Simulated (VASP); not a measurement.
# Al2Pd (Fm-3m) in VASP: further runs, part 2 of 3

VASP 6.6.1. Earlier steps stand in the parts before.

### 4 Single point, PBEsol

This run uses another cell than the first one, of 16.37 Å³/atom.

File INCAR:

```
SYSTEM = Al2Pd
  ALGO = Normal
  EDIFF = 1E-7
  ENCUT = 520
  GGA = PS
  ISIF = 2
  ISMEAR = -1
  LASPH = .True.
  LCHARG = .True.
  LELF = .True.
  LREAL = .False.
  LVHAR = .True.
  LWAVE = .False.
  NBANDS = 15
  NELM = 100
  PREC = Accurate
  SIGMA = 0.1
```

File KPOINTS:

```
k-points
0
Gamma
  8 8 8
  0 0 0
```

File POSCAR:

```
Al2Pd
1.0
    0.0000000000      2.9065803133      2.9065803133
    2.9065803133      0.0000000000      2.9065803133
    2.9065803133      2.9065803133      0.0000000000
Al Pd
2 1
Direct
    0.2500000000      0.2500000000      0.2500000000
    0.7500000000      0.7500000000      0.7500000000
    0.0000000000      0.0000000000      0.0000000000
```

The run is started by

```console
> cat potpaw_PBE.64/Al/POTCAR potpaw_PBE.64/Pd/POTCAR > POTCAR
> mpirun -np 1 vasp_std > vasp.out
```

Wall time 21 s (1 thread of Intel Xeon Platinum 8488C (Sapphire Rapids), shared host); peak memory 0.18 GiB.

Results (log left out):

```
Free energy            : -15.9695 eV
Pressure               : 5.1 GPa
Band gap on the k mesh : zero (bands 8 and 9 overlap by 5.56 eV)
```

Levels at points of the mesh, in eV from the Fermi level:
```
           k point  band 4  band 5  band 6  band 7  band 8  band 9  band 10  band 11  band 12  band 13
(0.00, 0.00, 0.00)   -5.07   -3.91   -3.91    3.55    4.02    4.02     4.02     4.75     4.75     4.75
(0.50, 0.00, 0.00)   -4.79   -3.74   -3.74   -3.51    1.21    1.21     3.98     4.53     4.53     5.81
(0.50, 0.50, 0.00)   -4.00   -4.00   -3.51   -2.91   -1.53   -1.53     2.43     3.12     8.38    11.03
```

Caveat: the PAW data sets were made with another functional, which shifts forces and pressure a little.

### 5 Single point, PBEsol

This run uses another cell than the first one, of 17.01 Å³/atom.

File INCAR:

```
PREC = Accurate
ENCUT = 520
EDIFF = 1E-6
ISMEAR = -1
SIGMA = 0.1
LREAL = False
LASPH = True
NELM = 60
ALGO = Normal
ISIF = 2
LWAVE = False
LCHARG = False
GGA = PS
NBANDS = 15
```

File KPOINTS:

```
Automatic mesh
0
Gamma
  8 8 8
```

File POSCAR:

```
Al2Pd
1.0
    0.0000000000      2.9441211488      2.9441211488
    2.9441211488      0.0000000000      2.9441211488
    2.9441211488      2.9441211488      0.0000000000
Al Pd
2 1
Direct
    0.2500000000      0.2500000000      0.2500000000
    0.7500000000      0.7500000000      0.7500000000
    0.0000000000      0.0000000000      0.0000000000
```

Potentials or basis: VASP PAW PBE potentials, release 64 (Al, Pd).

The run is started by

```console
> cat potpaw_PBE.64/Al/POTCAR potpaw_PBE.64/Pd/POTCAR > POTCAR
> mpirun -np 1 vasp_std > vasp.out
```

OUTCAR:

```text
PREC = Accurate
   ENCUT = 520
   EDIFF = 1E-6
   ISMEAR = -1
   LREAL = False
   LASPH = True
   NELM = 60
   ISIF = 2
   GGA = PS

 ion  position               nearest neighbor table
   1  0.250  0.250  0.250-   3 2.55   3 2.55   3 2.55   3 2.55   2 2.94   2 2.94   2 2.94   2 2.94
                             2 2.94   2 2.94
   2  0.750  0.750  0.750-   3 2.55   3 2.55   3 2.55   3 2.55   1 2.94   1 2.94   1 2.94   1 2.94
                             1 2.94   1 2.94
   3  0.000  0.000  0.000-   2 2.55   2 2.55   2 2.55   1 2.55   1 2.55   1 2.55   2 2.55   1 2.55

  LATTYP: Found a face centered cubic cell.
 ALAT       =     5.8882422976

  Lattice vectors:

 A1 = (   0.0000000000,   2.9441211488,   2.9441211488)
 A2 = (   2.9441211488,   0.0000000000,   2.9441211488)
 A3 = (   2.9441211488,   2.9441211488,   0.0000000000)

Analysis of symmetry for initial positions (statically):
=====================================================================
 Subroutine PRICEL returns:
 Original cell was already a primitive cell.

 Routine SETGRP: Setting up the symmetry group for a
 face centered cubic supercell.

 Subroutine GETGRP returns: Found 48 space group operations
 (whereof 48 operations were pure point group operations)
 out of a pool of 48 trial point group operations.

The static configuration has the point symmetry O_h .

Analysis of symmetry for dynamics (positions and initial velocities):
=====================================================================
 Subroutine PRICEL returns:
 Original cell was already a primitive cell.

 Routine SETGRP: Setting up the symmetry group for a
 face centered cubic supercell.

 Subroutine GETGRP returns: Found 48 space group operations
 (whereof 48 operations were pure point group operations)
 out of a pool of 48 trial point group operations.

The dynamic configuration has the point symmetry O_h .

 Subroutine INISYM returns: Found 48 space group operations
 (whereof 48 operations are pure point group operations),
 and found     1 'primitive' translations

----------------------------------------------------------------------------------------

                                     Primitive cell

  volume of cell :      51.0384

  direct lattice vectors                    reciprocal lattice vectors
     0.000000000  2.944121149  2.944121149    -0.169829968  0.169829968  0.169829968
     2.944121149  0.000000000  2.944121149     0.169829968 -0.169829968  0.169829968
     2.944121149  2.944121149  0.000000000     0.169829968  0.169829968 -0.169829968

  length of vectors
     4.163616058  4.163616058  4.163616058     0.294154133  0.294154133  0.294154133

  position of ions in fractional coordinates (direct lattice)
     0.250000000  0.250000000  0.250000000
     0.750000000  0.750000000  0.750000000
     0.000000000  0.000000000  0.000000000

  ion indices of the primitive-cell ions
   primitive index   ion index
                 1           1
                 2           2
                 3           3

----------------------------------------------------------------------------------------

 KPOINTS: Automatic mesh

Automatic generation of k-mesh.
 Grid dimensions read from file:
 generate k-points for:    8    8    8

 Generating k-lattice:

  Cartesian coordinates                     Fractional coordinates (reciprocal lattice)
[... 41 lines left out ...]
 [... further k-points ...]
   k-points           NKPTS =     29   k-points in BZ     NKDIM =     29   number of bands    NBANDS=     15
   number of dos      NEDOS =    301   number of ions     NIONS =      3
   total plane-waves  NPLWV =  32768
   dimension x,y,z NGX =    32 NGY =   32 NGZ =   32
   dimension x,y,z NGXF=    64 NGYF=   64 NGZF=   64
   ions per type =               2   1
   NGX,Y,Z   is equivalent  to a cutoff of  12.78, 12.78, 12.78 a.u.
   NGXF,Y,Z  is equivalent  to a cutoff of  25.55, 25.55, 25.55 a.u.
 SYSTEM =  unknown system
   PREC   = accura    normal or accurate (medium, high low for compatibility)
   ISTART =      0    job   : 0-new  1-cont  2-samecut
   ICHARG =      2    charge: 1-file 2-atom 10-const
   ISPIN  =      1    spin polarized calculation?
   LNONCOLLINEAR =      F non collinear calculations
   LSORBIT =      F    spin-orbit coupling
   LASPH  =      T    aspherical Exc in radial PAW
   ENCUT  =  520.0 eV  38.22 Ry    6.18 a.u.   7.74  7.74  7.74*2*pi/ulx,y,z
   NELM   =     60;   NELMIN=  2; NELMDL= -5     # of ELM steps
   EDIFF  = 0.1E-05   stopping-criterion for ELM
   LREAL  =      F    real-space projection
   EDIFFG = 0.1E-04   stopping-criterion for IOM
   NSW    =      0    number of steps for IOM
   IBRION =     -1    ionic relax: 0-MD 1-quasi-New 2-CG
   NFREE  =      0    steps in history (QN), initial steepest desc. (CG)
   ISIF   =      2    stress and relaxation
   ISYM   =      2    0-nonsym 1-usesym 2-fastsym
   POTIM  = 0.5000    time-step for ionic-motion
   TEBEG  =    0.0;   TEEND  =   0.0 temperature during run
   PSTRESS=    0.0 pullay stress
   NELECT =      16.0000    total number of electrons
   NUPDOWN=      -1.0000    fix difference up-down
   EMIN   =  10.00;   EMAX   =-10.00  energy-range for DOS
   EFERMI =   0.00;   METHOD = LEGACY
   ISMEAR =    -1;   SIGMA  =   0.10  broadening in eV -4-tet -1-fermi 0-gaus
   EFERMI_NEDOS =   21; number of points for ismear=-14 and -15
   IALGO  =     38    algorithm
   IMIX   =      4    mixing-type and parameters
     AMIX     =   0.40;   BMIX     =  1.00
     AMIX_MAG =   1.60;   BMIX_MAG =  1.00
  volume/ion in A,a.u.               =      17.01       114.81
  Fermi-wavevector in a.u.,A,eV,Ry     =   1.112114  2.101590 16.827640  1.236797
  Thomas-Fermi vector in A             =   2.248684
   LORBIT       =      0    0 simple, 1 ext, 2 COOP (PROOUT), +10 PAW based schemes
   GGA     = PS    functional components
   LHFCALC =     F    Hartree Fock is set to
   AEXX    =    0.0000 exact exchange contribution
   IVDW    =     0    specifies the selected vdW correction
   LEPSILON=     F    determine dielectric tensor
   LRPA    =     F    only Hartree local field effects (RPA)
 non-spin polarized calculation
  energy-cutoff  :      520.00
  volume of cell :       51.04
 maximum number of plane-waves:      1387
   NGX = 15   NGY = 15   NGZ = 15

 number of electron      16.0000003 magnetization

 Free energy of the ion-electron system (eV)
  ---------------------------------------------------
  ext. energy  EPLUGINS =         0.00000000
  ---------------------------------------------------
  free energy    TOTEN  =       -15.99938344 eV

  energy without entropy =      -15.95942694  energy(sigma->0) =      -15.97940519

 E-fermi :   7.6462     XC(G=0): -10.7608

 val. band max:        7.5239463503   @ k =   0.3750   0.2500   0.0000
 cond. band min:       7.6462582538   @ k =   0.2500   0.1250   0.0000
 fundamental gap:      0.1223119034
 Fermi energy:         7.6461666797

 k-point     1 :       0.0000    0.0000    0.0000
  band No.  band energies     occupation
      1      -1.9804      2.00000
      2       2.7763      2.00000
      3       2.7763      2.00000
      4       2.7763      2.00000
      5       3.8994      2.00000
      6       3.8994      2.00000
      7      10.8794      0.00000
      8      11.6460      0.00000
      9      11.6460      0.00000
     10      11.6460      0.00000
     11      12.2116      0.00000
     12      12.2116      0.00000
     13      12.2116      0.00000
     14      14.1798      0.00000
[... 401 lines left out ...]
      2       1.7248      2.00000
      3       2.9000      2.00000
      4       3.3276      2.00000
      5       3.8505      2.00000
      6       4.1903      2.00000
      7       4.2868      2.00000
      8       6.7057      1.99984
      9       7.6651      0.90548
     10      11.2477      0.00000
     11      12.3777      0.00000
     12      14.8399      0.00000
     13      15.0459      0.00000
     14      15.9382      0.00000
     15      16.2726      0.00000

 [... further k-points ...]
[... 5 lines left out ...]
  --------------------------------------------------------------------------------------
  -------------------------------------------------------------------------------------
  Total        0.0131208      0.0131208      0.0131208      0.0000000      0.0000000      0.0000000
  in kB        0.4118841      0.4118841      0.4118841      0.0000000      0.0000000      0.0000000
  external PRESSURE =       0.4118841 kB  Pullay stress =       0.0000000 kB

 VOLUME and BASIS-vectors are now :
 -----------------------------------------------------------------------------
  energy-cutoff  :      520.00
  volume of cell :       51.04
      direct lattice vectors                 reciprocal lattice vectors
     0.000000000  2.944121149  2.944121149    -0.169829968  0.169829968  0.169829968
     2.944121149  0.000000000  2.944121149     0.169829968 -0.169829968  0.169829968
     2.944121149  2.944121149  0.000000000     0.169829968  0.169829968 -0.169829968

 POSITION                                       TOTAL-FORCE (eV/Angst)
 -----------------------------------------------------------------------------------
      1.47206      1.47206      1.47206         0.000000      0.000000      0.000000
      4.41618      4.41618      4.41618        -0.000000     -0.000000     -0.000000
      0.00000      0.00000      0.00000         0.000000      0.000000     -0.000000
 -----------------------------------------------------------------------------------
    total drift:                                0.000000     -0.000000      0.000000

  FREE ENERGIE OF THE ION-ELECTRON SYSTEM (eV)
  ---------------------------------------------------
  free  energy   TOTEN  =       -15.9993834365 eV

  energy  without entropy=      -15.9594269409  energy(sigma->0) =      -15.97940519
```

OSZICAR:

```text
N       E                     dE             d eps       ncg     rms          rms(c)
DAV:   1     0.518080707002E+02    0.51808E+02   -0.66169E+03   870   0.909E+02
DAV:   2    -0.150113593040E+02   -0.66819E+02   -0.59050E+02  1052   0.171E+02
DAV:   3    -0.165452257411E+02   -0.15339E+01   -0.15281E+01  1115   0.265E+01
DAV:   4    -0.165592213561E+02   -0.13996E-01   -0.13994E-01  1080   0.284E+00
DAV:   5    -0.165595329196E+02   -0.31156E-03   -0.31156E-03  1115   0.429E-01    0.777E+00
DAV:   6    -0.161690314158E+02    0.39050E+00   -0.24669E+00  1066   0.167E+01    0.223E+00
DAV:   7    -0.160383407590E+02    0.13069E+00   -0.35252E-01  1066   0.685E+00    0.171E+00
DAV:   8    -0.159999985206E+02    0.38342E-01   -0.41959E-02  1010   0.161E+00    0.268E-01
DAV:   9    -0.159993485110E+02    0.65001E-03   -0.27426E-03  1088   0.516E-01    0.155E-01
DAV:  10    -0.159993865885E+02   -0.38077E-04   -0.19170E-04  1109   0.120E-01    0.298E-02
DAV:  11    -0.159993844204E+02    0.21681E-05   -0.14052E-05  1059   0.390E-02    0.110E-02
DAV:  12    -0.159993834365E+02    0.98390E-06   -0.10416E-06   758   0.807E-03
   1 F= -.15999383E+02 E0= -.15979405E+02  d E =-.399565E-01
```

stdout:

```text
POSCAR found type information on POSCAR AlPd
 POSCAR found :  2 types and       3 ions
 scaLAPACK will be used
 -----------------------------------------------------------------------------
|                                                                             |
|                                                                             |
|     You enforced a specific xc type in the INCAR file but a different       |
|     I HOPE YOU KNOW WHAT YOU ARE DOING!                                     |
|                                                                             |
 -----------------------------------------------------------------------------

 LDA part: xc-table for (Slater+PW92), standard interpolation
 POSCAR, INCAR and KPOINTS ok, starting setup
 FFT: planning ... GRIDC
 FFT: planning ... GRID_SOFT
 FFT: planning ... GRID
 WAVECAR not read
 entering main loop
```

Wall time 14 s (1 thread of Intel Xeon Platinum 8488C (Sapphire Rapids), shared host); peak memory 0.18 GiB.

Results:

- Free energy: -15.9994 eV
- Pressure: 0.0 GPa
- Band gap on the k mesh: zero (bands 8 and 9 overlap by 5.47 eV)

Caveat: the PAW data sets were made with another functional, which shifts forces and pressure a little.

[end of part 2 of 3]
